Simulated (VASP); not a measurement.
# YCo2B2 (I4/mmm) in VASP: single point with r2SCAN

Aim: the single point of YCo2B2 with r2SCAN.

All numbers are computed with VASP 6.6.1; they aren't measurements. Logs are shortened: lines on timing, memory, paths and dates and some standing lists are left out, and cuts for length are marked.

### Step 1. The cell of the first run

Symmetry: I4/mmm, No. 139, tetragonal system. Conventional cell: a = 3.582 Å, b = 3.582 Å, c = 9.379 Å, α = 90.00°, β = 90.00°, γ = 90.00°. Co (site symmetry -4m2) has 4 B at 2.16 Å and 4 Co at 2.53 Å and 4 Y at 2.95 Å within 3.0 Å. B (site symmetry 4mm) has 4 Co at 2.16 Å and 1 B at 2.29 Å and 4 Y at 2.78 Å within 2.9 Å. Y (site symmetry 4/mmm) has 10 B at 2.78 to 3.55 Å and 8 Co at 2.95 Å and 4 Y at 3.58 Å within 3.7 Å.

### Step 2. Single point, r2SCAN

Input file POSCAR:

```
YCo2B2
1.0
    0.0000000000      3.5816390000      0.0000000000
    3.5816390000      0.0000000000      0.0000000000
    1.7908200000      1.7908200000     -4.6894040000
Co B Y
2 2 1
Direct
    0.7500000000      0.2500000000      0.5000000000
    0.2500000000      0.7500000000      0.5000000000
    0.3780000000      0.3780000000      0.2440000000
    0.6220000000      0.6220000000      0.7560000000
    0.0000000000      0.0000000000      0.0000000000
```

Input file INCAR.step1:

```
SYSTEM = YCo2B2
ALGO = Normal
EDIFF = 1E-4
ENCUT = 520
GGA = PE
ISMEAR = 1
LASPH = .TRUE.
LCHARG = .FALSE.
LREAL = .FALSE.
LWAVE = .TRUE.
NBANDS = 26
NELM = 100
PREC = Accurate
SIGMA = 0.0252
```

Input file INCAR.step2:

```
SYSTEM = YCo2B2
ALGO = Normal
EDIFF = 1E-6
ENCUT = 520
ISIF = 2
ISMEAR = 1
ISTART = 1
LASPH = .TRUE.
LCHARG = .FALSE.
LMIXTAU = .TRUE.
LREAL = .FALSE.
LWAVE = .FALSE.
METAGGA = R2SCAN
NBANDS = 26
NELM = 100
PREC = Accurate
SIGMA = 0.0252
```

Input file KPOINTS:

```
k-points
0
G
  8 8 8
  0 0 0
```

Potentials or basis: VASP PAW PBE potentials, release 64 (Co, B, Y_sv).

The run is started by

```bash
cat potpaw_PBE.64/Co/POTCAR potpaw_PBE.64/B/POTCAR potpaw_PBE.64/Y_sv/POTCAR > POTCAR
cp INCAR.step1 INCAR
mpirun -np 1 vasp_std > vasp.out
cp INCAR.step2 INCAR
mpirun -np 1 vasp_std > vasp.out
```

OUTCAR:

```text
SYSTEM = YCo2B2
   EDIFF = 1E-6
   ENCUT = 520
   ISIF = 2
   ISMEAR = 1
   ISTART = 1
   LASPH = .TRUE.
   LREAL = .FALSE.
   METAGGA = R2SCAN
   NELM = 100
   PREC = Accurate

 ion  position               nearest neighbor table
   1  0.750  0.250  0.500-   3 2.16   4 2.16   4 2.16   3 2.16   2 2.53   2 2.53   2 2.53   2 2.53
                             5 2.95   5 2.95   5 2.95   5 2.95
   2  0.250  0.750  0.500-   3 2.16   4 2.16   4 2.16   3 2.16   1 2.53   1 2.53   1 2.53   1 2.53
                             5 2.95   5 2.95   5 2.95   5 2.95
   3  0.378  0.378  0.244-   2 2.16   1 2.16   1 2.16   2 2.16   5 2.78   5 2.78   5 2.78   5 2.78

   4  0.622  0.622  0.756-   2 2.16   1 2.16   1 2.16   2 2.16   5 2.78   5 2.78   5 2.78   5 2.78

   5  0.000  0.000  0.000-   4 2.78   3 2.78   4 2.78   3 2.78   3 2.78   4 2.78   4 2.78   3 2.78
                             1 2.95   2 2.95   2 2.95   1 2.95   2 2.95   1 2.95   2 2.95   1 2.95

  LATTYP: Found a body centered tetragonal cell.
 ALAT       =     3.5816390000
 C/A-ratio  =     2.6185799295

  Lattice vectors:

 A1 = (  -1.7908200000,   1.7908190000,   4.6894040000)
 A2 = (   1.7908190000,  -1.7908200000,   4.6894040000)
 A3 = (   1.7908200000,   1.7908200000,  -4.6894040000)

Analysis of symmetry for initial positions (statically):
=====================================================================
 Subroutine PRICEL returns:
 Original cell was already a primitive cell.

 Routine SETGRP: Setting up the symmetry group for a
 body centered tetragonal supercell.

 Subroutine GETGRP returns: Found 16 space group operations
 (whereof 16 operations were pure point group operations)
 out of a pool of 16 trial point group operations.

The static configuration has the point symmetry D_4h.

Analysis of symmetry for dynamics (positions and initial velocities):
=====================================================================
 Subroutine PRICEL returns:
 Original cell was already a primitive cell.

 Routine SETGRP: Setting up the symmetry group for a
 body centered tetragonal supercell.

 Subroutine GETGRP returns: Found 16 space group operations
 (whereof 16 operations were pure point group operations)
 out of a pool of 16 trial point group operations.

The dynamic configuration has the point symmetry D_4h.

 Subroutine INISYM returns: Found 16 space group operations
 (whereof 16 operations are pure point group operations),
 and found     1 'primitive' translations

----------------------------------------------------------------------------------------

                                     Primitive cell

  volume of cell :      60.1563

  direct lattice vectors                    reciprocal lattice vectors
     0.000000000  3.581639000  0.000000000     0.000000000  0.279201784  0.106623387
     3.581639000  0.000000000  0.000000000     0.279201784  0.000000000  0.106623387
     1.790820000  1.790820000 -4.689404000     0.000000000  0.000000000 -0.213246715

  length of vectors
     3.581639000  3.581639000  5.329594958     0.298868170  0.298868170  0.213246715

  position of ions in fractional coordinates (direct lattice)
     0.750000000  0.250000000  0.500000000
     0.250000000  0.750000000  0.500000000
     0.378000000  0.378000000  0.244000000
     0.622000000  0.622000000  0.756000000
     0.000000000  0.000000000  0.000000000

  ion indices of the primitive-cell ions
   primitive index   ion index
                 1           1
                 2           2
                 3           3
                 4           4
                 5           5

----------------------------------------------------------------------------------------

 KPOINTS: k-points

Automatic generation of k-mesh.
 Grid dimensions read from file:
 generate k-points for:    8    8    8

 Generating k-lattice:

  Cartesian coordinates                     Fractional coordinates (reciprocal lattice)
     0.000000000  0.034900223  0.013327923     0.125000000  0.000000000  0.000000000
     0.034900223  0.000000000  0.013327923     0.000000000  0.125000000  0.000000000
     0.000000000  0.000000000 -0.026655839     0.000000000  0.000000000  0.125000000

  Length of vectors
     0.037358521  0.037358521  0.026655839

  Shift w.r.t. Gamma in fractional coordinates (k-lattice)
     0.000000000  0.000000000  0.000000000

 Subroutine IBZKPT returns following result:
 ===========================================

 Found     59 irreducible k-points:

 Following reciprocal coordinates:
            Coordinates               Weight
  0.000000  0.000000  0.000000      1.000000
  0.125000  0.000000  0.000000      8.000000
  0.250000  0.000000  0.000000      8.000000
  0.375000  0.000000 -0.000000      8.000000
  0.500000  0.000000  0.000000      4.000000
  0.125000  0.125000  0.000000      8.000000
[... 16 lines left out ...]
  0.250000  0.000000  0.125000      4.000000
  0.375000  0.000000  0.125000      8.000000
 [... further k-points ...]
   k-points           NKPTS =     59   k-points in BZ     NKDIM =     59   number of bands    NBANDS=     26
   number of dos      NEDOS =    301   number of ions     NIONS =      5
   total plane-waves  NPLWV =  31360
   dimension x,y,z NGX =    28 NGY =   28 NGZ =   40
   dimension x,y,z NGXF=    56 NGYF=   56 NGZF=   80
   ions per type =               2   2   1
   NGX,Y,Z   is equivalent  to a cutoff of  13.00, 13.00, 12.48 a.u.
   NGXF,Y,Z  is equivalent  to a cutoff of  25.99, 25.99, 24.95 a.u.
 SYSTEM =  YCo2B2
   PREC   = accura    normal or accurate (medium, high low for compatibility)
   ISTART =      1    job   : 0-new  1-cont  2-samecut
   ICHARG =      0    charge: 1-file 2-atom 10-const
   ISPIN  =      1    spin polarized calculation?
   LNONCOLLINEAR =      F non collinear calculations
   LSORBIT =      F    spin-orbit coupling
   LASPH  =      T    aspherical Exc in radial PAW
   ENCUT  =  520.0 eV  38.22 Ry    6.18 a.u.   6.66  6.66  9.91*2*pi/ulx,y,z
   NELM   =    100;   NELMIN=  2; NELMDL=  0     # of ELM steps
   EDIFF  = 0.1E-05   stopping-criterion for ELM
   LREAL  =      F    real-space projection
[... 7 lines left out ...]
   TEBEG  =    0.0;   TEEND  =   0.0 temperature during run
   PSTRESS=    0.0 pullay stress
   NELECT =      35.0000    total number of electrons
   NUPDOWN=      -1.0000    fix difference up-down
   EMIN   =  10.00;   EMAX   =-10.00  energy-range for DOS
   EFERMI =   0.00;   METHOD = LEGACY
   ISMEAR =     1;   SIGMA  =   0.03  broadening in eV -4-tet -1-fermi 0-gaus
   EFERMI_NEDOS =   21; number of points for ismear=-14 and -15
   IALGO  =     38    algorithm
   IMIX   =      4    mixing-type and parameters
     AMIX     =   0.40;   BMIX     =  1.00
     AMIX_MAG =   1.60;   BMIX_MAG =  1.00
  volume/ion in A,a.u.               =      12.03        81.19
  Fermi-wavevector in a.u.,A,eV,Ry     =   1.366691  2.582672 25.413575  1.867845
  Thomas-Fermi vector in A             =   2.492810
   LORBIT       =      0    0 simple, 1 ext, 2 COOP (PROOUT), +10 PAW based schemes
   METAGGA = R2SCAN    functional components
   LHFCALC =     F    Hartree Fock is set to
   AEXX    =    0.0000 exact exchange contribution
   IVDW    =     0    specifies the selected vdW correction
   LEPSILON=     F    determine dielectric tensor
   LRPA    =     F    only Hartree local field effects (RPA)
 non-spin polarized calculation
 Methfessel and Paxton  Order N= 1 SIGMA  =   0.03
  energy-cutoff  :      520.00
  volume of cell :       60.16
 maximum number of plane-waves:      1638
   NGX = 13   NGY = 13   NGZ = 19

 number of electron      35.0000000 magnetization

 Free energy of the ion-electron system (eV)
  ---------------------------------------------------
  ext. energy  EPLUGINS =         0.00000000
  ---------------------------------------------------
  free energy    TOTEN  =       -63.38093511 eV

  energy without entropy =      -63.38068487  energy(sigma->0) =      -63.38085170

 E-fermi :   6.6601     XC(G=0): -12.9084

 val. band max:        6.6558630584   @ k =   0.5000   0.3750   0.1250
 cond. band min:       6.6625248366   @ k =  -0.1250   0.1250   0.0000
 fundamental gap:      0.0066617782
 Fermi energy:         6.6601156917

 k-point     1 :       0.0000    0.0000    0.0000
  band No.  band energies     occupation
      1     -36.4834      2.00000
      2     -15.8787      2.00000
      3     -15.7865      2.00000
      4     -15.7865      2.00000
      5      -3.7666      2.00000
      6       0.5419      2.00000
[... 18 lines left out ...]
     25      14.2283      0.00000
     26      14.4134      0.00000

 k-point     2 :       0.1250    0.0000    0.0000
  band No.  band energies     occupation
      1     -36.4795      2.00000
      2     -15.8736      2.00000
      3     -15.8457      2.00000
      4     -15.7799      2.00000
      5      -3.5373      2.00000
      6       0.3868      2.00000
[... 18 lines left out ...]
     25      13.1992      0.00000
     26      14.1620      0.00000

 k-point     3 :       0.2500    0.0000    0.0000
  band No.  band energies     occupation
      1     -36.4702      2.00000
      2     -15.9856      2.00000
      3     -15.8606      2.00000
      4     -15.7640      2.00000
      5      -2.9018      2.00000
      6       0.1030      2.00000
[... 18 lines left out ...]
     25      13.4067      0.00000
     26      13.9444      0.00000

 k-point     4 :       0.3750    0.0000   -0.0000
  band No.  band energies     occupation
      1     -36.4608      2.00000
      2     -16.1204      2.00000
      3     -15.8474      2.00000
      4     -15.7480      2.00000
      5      -2.0187      2.00000
      6      -0.2926      2.00000
[... 18 lines left out ...]
     25      12.4278      0.00000
     26      14.4903      0.00000

 k-point     5 :       0.5000    0.0000    0.0000
  band No.  band energies     occupation
      1     -36.4569      2.00000
      2     -16.1750      2.00000
      3     -15.8419      2.00000
      4     -15.7414      2.00000
      5      -1.3462      2.00000
      6      -0.7166      2.00000
[... 18 lines left out ...]
     25      12.7759      0.00000
     26      14.3110      0.00000

 k-point     6 :       0.1250    0.1250    0.0000
  band No.  band energies     occupation
      1     -36.4756      2.00000
      2     -15.8709      2.00000
      3     -15.8445      2.00000
      4     -15.8316      2.00000
      5      -3.2670      2.00000
      6       0.1418      2.00000
[... 427 lines left out ...]
 k-point    21 :       0.5000    0.5000    0.0000
  band No.  band energies     occupation
      1     -36.4320      2.00000
      2     -16.0988      2.00000
      3     -16.0882      2.00000
      4     -15.7902      2.00000
      5      -1.4588      2.00000
      6       0.7803      2.00000
[... 18 lines left out ...]
     25      14.5390      0.00000
     26      14.7983      0.00000

 k-point    22 :       0.0000    0.0000    0.1250
  band No.  band energies     occupation
      1     -36.4832      2.00000
      2     -15.8847      2.00000
      3     -15.7863      2.00000
      4     -15.7863      2.00000
      5      -3.6506      2.00000
      6       0.0628      2.00000
[... 18 lines left out ...]
     25      14.1406      0.00000
     26      14.2668      0.00000

 k-point    23 :       0.2500    0.0000    0.1250
  band No.  band energies     occupation
      1     -36.4703      2.00000
      2     -15.9857      2.00000
      3     -15.8567      2.00000
      4     -15.7641      2.00000
      5      -3.0007      2.00000
      6       0.3683      2.00000
[... 18 lines left out ...]
     25      13.6146      0.00000
     26      14.0908      0.00000

 k-point    24 :       0.3750    0.0000    0.1250
  band No.  band energies     occupation
      1     -36.4609      2.00000
      2     -16.1207      2.00000
      3     -15.8436      2.00000
      4     -15.7482      2.00000
      5      -2.1712      2.00000
      6      -0.0475      2.00000
[... 18 lines left out ...]
     25      12.7569      0.00000
     26      14.6834      0.00000

 [... further k-points ...]

------------------------ aborting loop because EDIFF is reached ----------------------------------------

  FORCE on cell =-STRESS in cart. coord.  units (eV):
  Direction    XX          YY          ZZ          XY          YZ          ZX
  --------------------------------------------------------------------------------------
  -------------------------------------------------------------------------------------
  Total       -4.5007766     -4.5007766     -6.6419213     -0.0000000      0.0000007      0.0000007
  in kB     -119.8717276   -119.8717276   -176.8980474     -0.0000000      0.0000189      0.0000189
  external PRESSURE =    -138.8805009 kB  Pullay stress =       0.0000000 kB

 VOLUME and BASIS-vectors are now :
 -----------------------------------------------------------------------------
  energy-cutoff  :      520.00
  volume of cell :       60.16
      direct lattice vectors                 reciprocal lattice vectors
     0.000000000  3.581639000  0.000000000     0.000000000  0.279201784  0.106623387
     3.581639000  0.000000000  0.000000000     0.279201784  0.000000000  0.106623387
     1.790820000  1.790820000 -4.689404000     0.000000000  0.000000000 -0.213246715

 POSITION                                       TOTAL-FORCE (eV/Angst)
 -----------------------------------------------------------------------------------
      1.79082      3.58164     -2.34470         0.000000      0.000000      0.000000
      3.58164      1.79082     -2.34470        -0.000000     -0.000000      0.000000
      1.79082      1.79082     -1.14421         0.000000      0.000000     -1.705663
      3.58164      3.58164     -3.54519        -0.000000     -0.000000      1.705663
      0.00000      0.00000      0.00000         0.000000      0.000000      0.000000
 -----------------------------------------------------------------------------------
    total drift:                               -0.000000      0.000000      0.000000

  FREE ENERGIE OF THE ION-ELECTRON SYSTEM (eV)
  ---------------------------------------------------
  free  energy   TOTEN  =       -63.3809351144 eV

  energy  without entropy=      -63.3806848730  energy(sigma->0) =      -63.38085170
```

It took 4.3 min on 1 thread of AMD EPYC 9R14 (Zen 4), shared host; peak memory 0.23 GiB.

Results:

* Free energy: -63.3809 eV
* Pressure: -13.9 GPa
* Largest force: 1.706 eV/Å
* Band gap on the k mesh: zero (an odd number of electrons rules out a gap without spin polarisation)

Forces on the atoms (eV/Å):
```
Co   0.000  0.000  0.000
Co   0.000  0.000  0.000
B    0.000  0.000 -1.706
B    0.000  0.000  1.706
Y    0.000  0.000  0.000
```

Caveat: the cell stands under tension; the PAW data sets were made with another functional, which shifts forces and pressure a little; the run has no spin polarisation. Spin polarisation is off, so any magnetic state and its effect on volume and gap are missing.
